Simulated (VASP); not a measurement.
# Sb (R-3m) in VASP: single point with B3LYP

Aim: the single point of Sb with B3LYP.

All numbers are computed with VASP 6.6.1; they aren't measurements. Logs are shortened: lines on timing, memory, paths and dates and some standing lists are left out, and cuts for length are marked.

## Step 1: The cell of the first run

It takes space group R-3m (No. 166, trigonal). The conventional cell has a = 4.319 Å, b = 4.319 Å, c = 11.077 Å, α = 90.00°, β = 90.00°, γ = 120.00°. Within 3.9 Å of Sb (site symmetry 3m) lie 6 Sb at 2.92 to 3.30 Å.

## Step 2: Single point, B3LYP

Input file POSCAR:

```
Sb
1.0
    2.1594978141      1.2467866443      3.6922196920
   -2.1594978141      1.2467866443      3.6922196920
    0.0000000000     -2.4935732886      3.6922196920
Sb
2
Direct
    0.7643225007      0.7643225007      0.7643225007
    0.2356774993      0.2356774993      0.2356774993
```

Input file INCAR.step1:

```
SYSTEM = Sb
PREC = Accurate
ENCUT = 520
EDIFF = 1E-5
ISMEAR = -1
SIGMA = 0.05
LREAL = .False.
LASPH = .True.
NELM = 80
ALGO = Normal
ISIF = 2
LWAVE = .True.
LCHARG = .False.
GGA = PE
NBANDS = 12
LUSENCCL = .False.
```

Input file INCAR.step2:

```
SYSTEM = Sb
PREC = Accurate
ENCUT = 520
EDIFF = 1E-6
ISMEAR = -1
SIGMA = 0.05
LREAL = .False.
LASPH = .True.
NELM = 80
ALGO = Normal
ISIF = 2
LWAVE = .False.
LCHARG = .False.
GGA = B3
LHFCALC = .True.
AEXX = 0.2
AGGAX = 0.72
AGGAC = 0.81
ALDAC = 0.19
PRECFOCK = Normal
ISTART = 1
NBANDS = 12
LUSENCCL = .False.
```

Input file KPOINTS:

```
regular mesh
0
Gamma
  6 6 6
  0 0 0
```

Potentials or basis: VASP PAW PBE potentials, release 64 (Sb).

Run with:

```console
$ cat potpaw_PBE.64/Sb/POTCAR > POTCAR
$ cp INCAR.step1 INCAR
$ mpirun -np 1 vasp_std > vasp.out
$ cp INCAR.step2 INCAR
$ mpirun -np 1 vasp_std > vasp.out
```

OUTCAR:

```text
SYSTEM = Sb
   PREC = Accurate
   ENCUT = 520
   EDIFF = 1E-6
   ISMEAR = -1
   LREAL = .False.
   LASPH = .True.
   NELM = 80
   ISIF = 2
   GGA = B3
   LHFCALC = .True.
   AEXX = 0.2
   PRECFOCK = Normal
   ISTART = 1

 ion  position               nearest neighbor table
   1  0.764  0.764  0.764-   2 2.92   2 2.92   2 2.92   2 3.30   2 3.30   2 3.30
   2  0.236  0.236  0.236-   1 2.92   1 2.92   1 2.92   1 3.30   1 3.30   1 3.30

  LATTYP: Found a trigonal (rhomboedric) cell.
 ALAT       =     4.4553780984
 COS(alpha) =     0.5301422421

  Lattice vectors:

 A1 = (   2.1594978141,   1.2467866443,   3.6922196920)
 A2 = (  -2.1594978141,   1.2467866443,   3.6922196920)
 A3 = (   0.0000000000,  -2.4935732886,   3.6922196920)

Analysis of symmetry for initial positions (statically):
=====================================================================
 Subroutine PRICEL returns:
 Original cell was already a primitive cell.

 Routine SETGRP: Setting up the symmetry group for a
 trigonal (rhombohedral) supercell.

 Subroutine GETGRP returns: Found 12 space group operations
 (whereof 12 operations were pure point group operations)
 out of a pool of 12 trial point group operations.

The static configuration has the point symmetry D_3d.

Analysis of symmetry for dynamics (positions and initial velocities):
=====================================================================
 Subroutine PRICEL returns:
 Original cell was already a primitive cell.

 Routine SETGRP: Setting up the symmetry group for a
 trigonal (rhombohedral) supercell.

 Subroutine GETGRP returns: Found 12 space group operations
 (whereof 12 operations were pure point group operations)
 out of a pool of 12 trial point group operations.

The dynamic configuration has the point symmetry D_3d.

 Subroutine INISYM returns: Found 12 space group operations
 (whereof 12 operations are pure point group operations),
 and found     1 'primitive' translations

----------------------------------------------------------------------------------------

                                     Primitive cell

  volume of cell :      59.6463

  direct lattice vectors                    reciprocal lattice vectors
     2.159497814  1.246786644  3.692219692     0.231535312  0.133676975  0.090279929
    -2.159497814  1.246786644  3.692219692    -0.231535312  0.133676975  0.090279929
     0.000000000 -2.493573289  3.692219692     0.000000000 -0.267353949  0.090279929

  length of vectors
     4.455378098  4.455378098  4.455378098     0.282185400  0.282185400  0.282185400

  position of ions in fractional coordinates (direct lattice)
     0.764322501  0.764322501  0.764322501
     0.235677499  0.235677499  0.235677499

  ion indices of the primitive-cell ions
   primitive index   ion index
                 1           1
                 2           2

----------------------------------------------------------------------------------------

 KPOINTS: regular mesh

Automatic generation of k-mesh.
 Grid dimensions read from file:
 generate k-points for:    6    6    6

 Generating k-lattice:

  Cartesian coordinates                     Fractional coordinates (reciprocal lattice)
     0.038589219  0.022279496  0.015046655     0.166666667  0.000000000  0.000000000
    -0.038589219  0.022279496  0.015046655     0.000000000  0.166666667  0.000000000
     0.000000000 -0.044558992  0.015046655     0.000000000  0.000000000  0.166666667

  Length of vectors
     0.047030900  0.047030900  0.047030900

  Shift w.r.t. Gamma in fractional coordinates (k-lattice)
     0.000000000  0.000000000  0.000000000

 Subroutine IBZKPT returns following result:
 ===========================================

 Found     32 irreducible k-points:

 Following reciprocal coordinates:
            Coordinates               Weight
  0.000000  0.000000  0.000000      1.000000
  0.166667  0.000000  0.000000      6.000000
  0.333333  0.000000  0.000000      6.000000
  0.500000  0.000000  0.000000      3.000000
  0.166667  0.166667  0.000000      6.000000
  0.333333  0.166667  0.000000     12.000000
[... 16 lines left out ...]
  0.500000  0.500000  0.166667      6.000000
 -0.333333  0.500000  0.166667     12.000000
 [... further k-points ...]
   k-points           NKPTS =     32   k-points in BZ     NKDIM =    216   number of bands    NBANDS=     12
   number of dos      NEDOS =    301   number of ions     NIONS =      2
   total plane-waves  NPLWV =  46656
   dimension x,y,z NGX =    36 NGY =   36 NGZ =   36
   dimension x,y,z NGXF=    72 NGYF=   72 NGZF=   72
   ions per type =               2
   NGX,Y,Z   is equivalent  to a cutoff of  13.43, 13.43, 13.43 a.u.
   NGXF,Y,Z  is equivalent  to a cutoff of  26.87, 26.87, 26.87 a.u.
 SYSTEM =  Sb
   PREC   = accura    normal or accurate (medium, high low for compatibility)
   ISTART =      1    job   : 0-new  1-cont  2-samecut
   ICHARG =      0    charge: 1-file 2-atom 10-const
   ISPIN  =      1    spin polarized calculation?
   LNONCOLLINEAR =      F non collinear calculations
   LSORBIT =      F    spin-orbit coupling
   LASPH  =      T    aspherical Exc in radial PAW
   ENCUT  =  520.0 eV  38.22 Ry    6.18 a.u.   8.28  8.28  8.28*2*pi/ulx,y,z
   NELM   =     80;   NELMIN=  2; NELMDL=  0     # of ELM steps
   EDIFF  = 0.1E-05   stopping-criterion for ELM
   LREAL  =      F    real-space projection
   EDIFFG = 0.1E-04   stopping-criterion for IOM
   NSW    =      0    number of steps for IOM
   IBRION =     -1    ionic relax: 0-MD 1-quasi-New 2-CG
   NFREE  =      0    steps in history (QN), initial steepest desc. (CG)
   ISIF   =      2    stress and relaxation
   ISYM   =      3    0-nonsym 1-usesym 2-fastsym
   POTIM  = 0.5000    time-step for ionic-motion
   TEBEG  =    0.0;   TEEND  =   0.0 temperature during run
   PSTRESS=    0.0 pullay stress
   NELECT =      10.0000    total number of electrons
   NUPDOWN=      -1.0000    fix difference up-down
   EMIN   =  10.00;   EMAX   =-10.00  energy-range for DOS
   EFERMI =   0.00;   METHOD = LEGACY
   ISMEAR =    -1;   SIGMA  =   0.05  broadening in eV -4-tet -1-fermi 0-gaus
   EFERMI_NEDOS =   21; number of points for ismear=-14 and -15
   IALGO  =     38    algorithm
   IMIX   =      1    mixing-type and parameters
     AMIX     =   0.40;   BMIX     =  1.00
     AMIX_MAG =   1.60;   BMIX_MAG =  1.00
  volume/ion in A,a.u.               =      29.82       201.26
  Fermi-wavevector in a.u.,A,eV,Ry     =   0.902707  1.705869 11.087121  0.814880
  Thomas-Fermi vector in A             =   2.025944
   LORBIT       =      0    0 simple, 1 ext, 2 COOP (PROOUT), +10 PAW based schemes
   GGA     = B3    functional components
   LHFCALC =     T    Hartree Fock is set to
   PRECFOCK=normal    Normal, Fast or Accurate (Low or Medium for compatibility)
   ENCUT4O =  -1.0   cutoff for four orbital integrals eV
   NKREDX  =     1    reduce k-point grid by
   NKREDY  =     1    reduce k-point grid by
   NKREDZ  =     1    reduce k-point grid by
   AEXX    =    0.2000 exact exchange contribution
   HFSCREEN=    0.0000 screening length (either q_TF or 0.3 A-1)
   HFSCREENC=   0.0000 screening length for correlation (either q_TF or 0.3 A-1)
   ENCUTFOCK=  -1.0 apply spherical cutoff to Coloumb kernel
   IVDW    =     0    specifies the selected vdW correction
   LEPSILON=     F    determine dielectric tensor
   LRPA    =     F    only Hartree local field effects (RPA)
 non-spin polarized calculation
  energy-cutoff  :      520.00
  volume of cell :       59.65
 maximum number of plane-waves:      1617
 NGX is ok and might be reduce to    36
  NGX = 28; NGY = 28; NGZ = 28

 number of electron      10.0000000 magnetization

 Free energy of the ion-electron system (eV)
  ---------------------------------------------------
  ext. energy  EPLUGINS =         0.00000000
  ---------------------------------------------------
  free energy    TOTEN  =        -9.22411247 eV

  energy without entropy =       -9.22270122  energy(sigma->0) =       -9.22340685

 E-fermi :   7.7174     XC(G=0):  -7.5493

 val. band max:        7.4854607883   @ k =   0.5000   0.5000   0.5000
 cond. band min:       7.7950887454   @ k =   0.3333   0.1667   0.1667
 fundamental gap:      0.3096279572
 Fermi energy:         7.7173777335

 k-point     1 :       0.0000    0.0000    0.0000
  band No.  band energies     occupation
      1      -6.7055      2.00000
      2       2.1115      2.00000
      3       4.9738      2.00000
      4       5.1654      2.00000
      5       5.1654      2.00000
      6      10.4667      0.00000
      7      11.0061      0.00000
      8      11.0061      0.00000
      9      13.4111      0.00000
     10      13.4111      0.00000
     11      13.5778      0.00000
     12      15.3749      0.00000

 k-point     2 :       0.1667    0.0000    0.0000
  band No.  band energies     occupation
      1      -6.3753      2.00000
      2       0.6898      2.00000
      3       5.0489      2.00000
      4       5.1497      2.00000
      5       5.8711      2.00000
      6       9.9609      0.00000
      7      10.1401      0.00000
      8      10.2102      0.00000
      9      13.0236      0.00000
     10      13.5373      0.00000
     11      13.7637      0.00000
     12      16.9309      0.00000

 k-point     3 :       0.3333    0.0000    0.0000
  band No.  band energies     occupation
      1      -5.4008      2.00000
      2      -1.6222      2.00000
      3       5.1880      2.00000
      4       5.2429      2.00000
      5       6.5592      2.00000
      6       8.6089      0.00000
      7       8.8141      0.00000
      8       8.9029      0.00000
      9      14.3157      0.00000
     10      15.0058      0.00000
     11      15.4222      0.00000
     12      19.5019      0.00000
[... 286 lines left out ...]
 k-point    23 :       0.5000    0.5000    0.1667
  band No.  band energies     occupation
      1      -4.3806      2.00000
      2      -1.7115      2.00000
      3       1.5886      2.00000
      4       3.5041      2.00000
      5       3.9512      2.00000
      6      10.6404      0.00000
      7      12.0072      0.00000
      8      13.0281      0.00000
      9      14.1530      0.00000
     10      17.5700      0.00000
     11      17.9003      0.00000
     12      18.3506      0.00000

 k-point    24 :      -0.3333    0.5000    0.1667
  band No.  band energies     occupation
      1      -3.7570      2.00000
      2      -2.3143      2.00000
      3       1.3401      2.00000
      4       2.3315      2.00000
      5       5.2649      2.00000
      6      10.0469      0.00000
      7      11.7151      0.00000
      8      14.0897      0.00000
      9      14.5414      0.00000
     10      15.6075      0.00000
     11      18.4620      0.00000
     12      19.4433      0.00000

 [... further k-points ...]

------------------------ aborting loop because EDIFF is reached ----------------------------------------

  FORCE on cell =-STRESS in cart. coord.  units (eV):
  Direction    XX          YY          ZZ          XY          YZ          ZX
  --------------------------------------------------------------------------------------
  -------------------------------------------------------------------------------------
  Total        1.4996790      1.4996790      1.7865935      0.0000000      0.0000000      0.0000000
  in kB       40.2833146     40.2833146     47.9902088      0.0000000      0.0000000      0.0000000
  external PRESSURE =      42.8522794 kB  Pullay stress =       0.0000000 kB

 VOLUME and BASIS-vectors are now :
 -----------------------------------------------------------------------------
  energy-cutoff  :      520.00
  volume of cell :       59.65
      direct lattice vectors                 reciprocal lattice vectors
     2.159497814  1.246786644  3.692219692     0.231535312  0.133676975  0.090279929
    -2.159497814  1.246786644  3.692219692    -0.231535312  0.133676975  0.090279929
     0.000000000 -2.493573289  3.692219692     0.000000000 -0.267353949  0.090279929

 POSITION                                       TOTAL-FORCE (eV/Angst)
 -----------------------------------------------------------------------------------
      0.00000      0.00000      8.46614         0.000000      0.000000      0.427308
      0.00000      0.00000      2.61052         0.000000      0.000000     -0.427308
 -----------------------------------------------------------------------------------
    total drift:                                0.000000      0.000000     -0.000000

  FREE ENERGIE OF THE ION-ELECTRON SYSTEM (eV)
  ---------------------------------------------------
  free  energy   TOTEN  =        -9.2241124677 eV

  energy  without entropy=       -9.2227012224  energy(sigma->0) =       -9.22340685
```

It took 7.4 min on 1 × NVIDIA H100 80GB with 1 thread of AMD EPYC 7R13 (Zen 3), shared host; peak memory 1.2 GiB.

What came out:

```yaml
Free_energy: -9.2241 eV
Pressure: 4.3 GPa
Largest_force: 0.427 eV/Å
Band_gap_on_the_k_mesh: zero (bands 5 and 6 overlap by 0.31 eV)
```

Forces in eV/Å, atoms in the order of the input:
```
Sb   0.000  0.000  0.427
Sb   0.000  0.000 -0.427
```

Caveat: the cell stands under pressure; the PAW data sets were made with another functional, which shifts forces and pressure a little; spin-orbit coupling is left out, which moves the levels of the heavy elements.
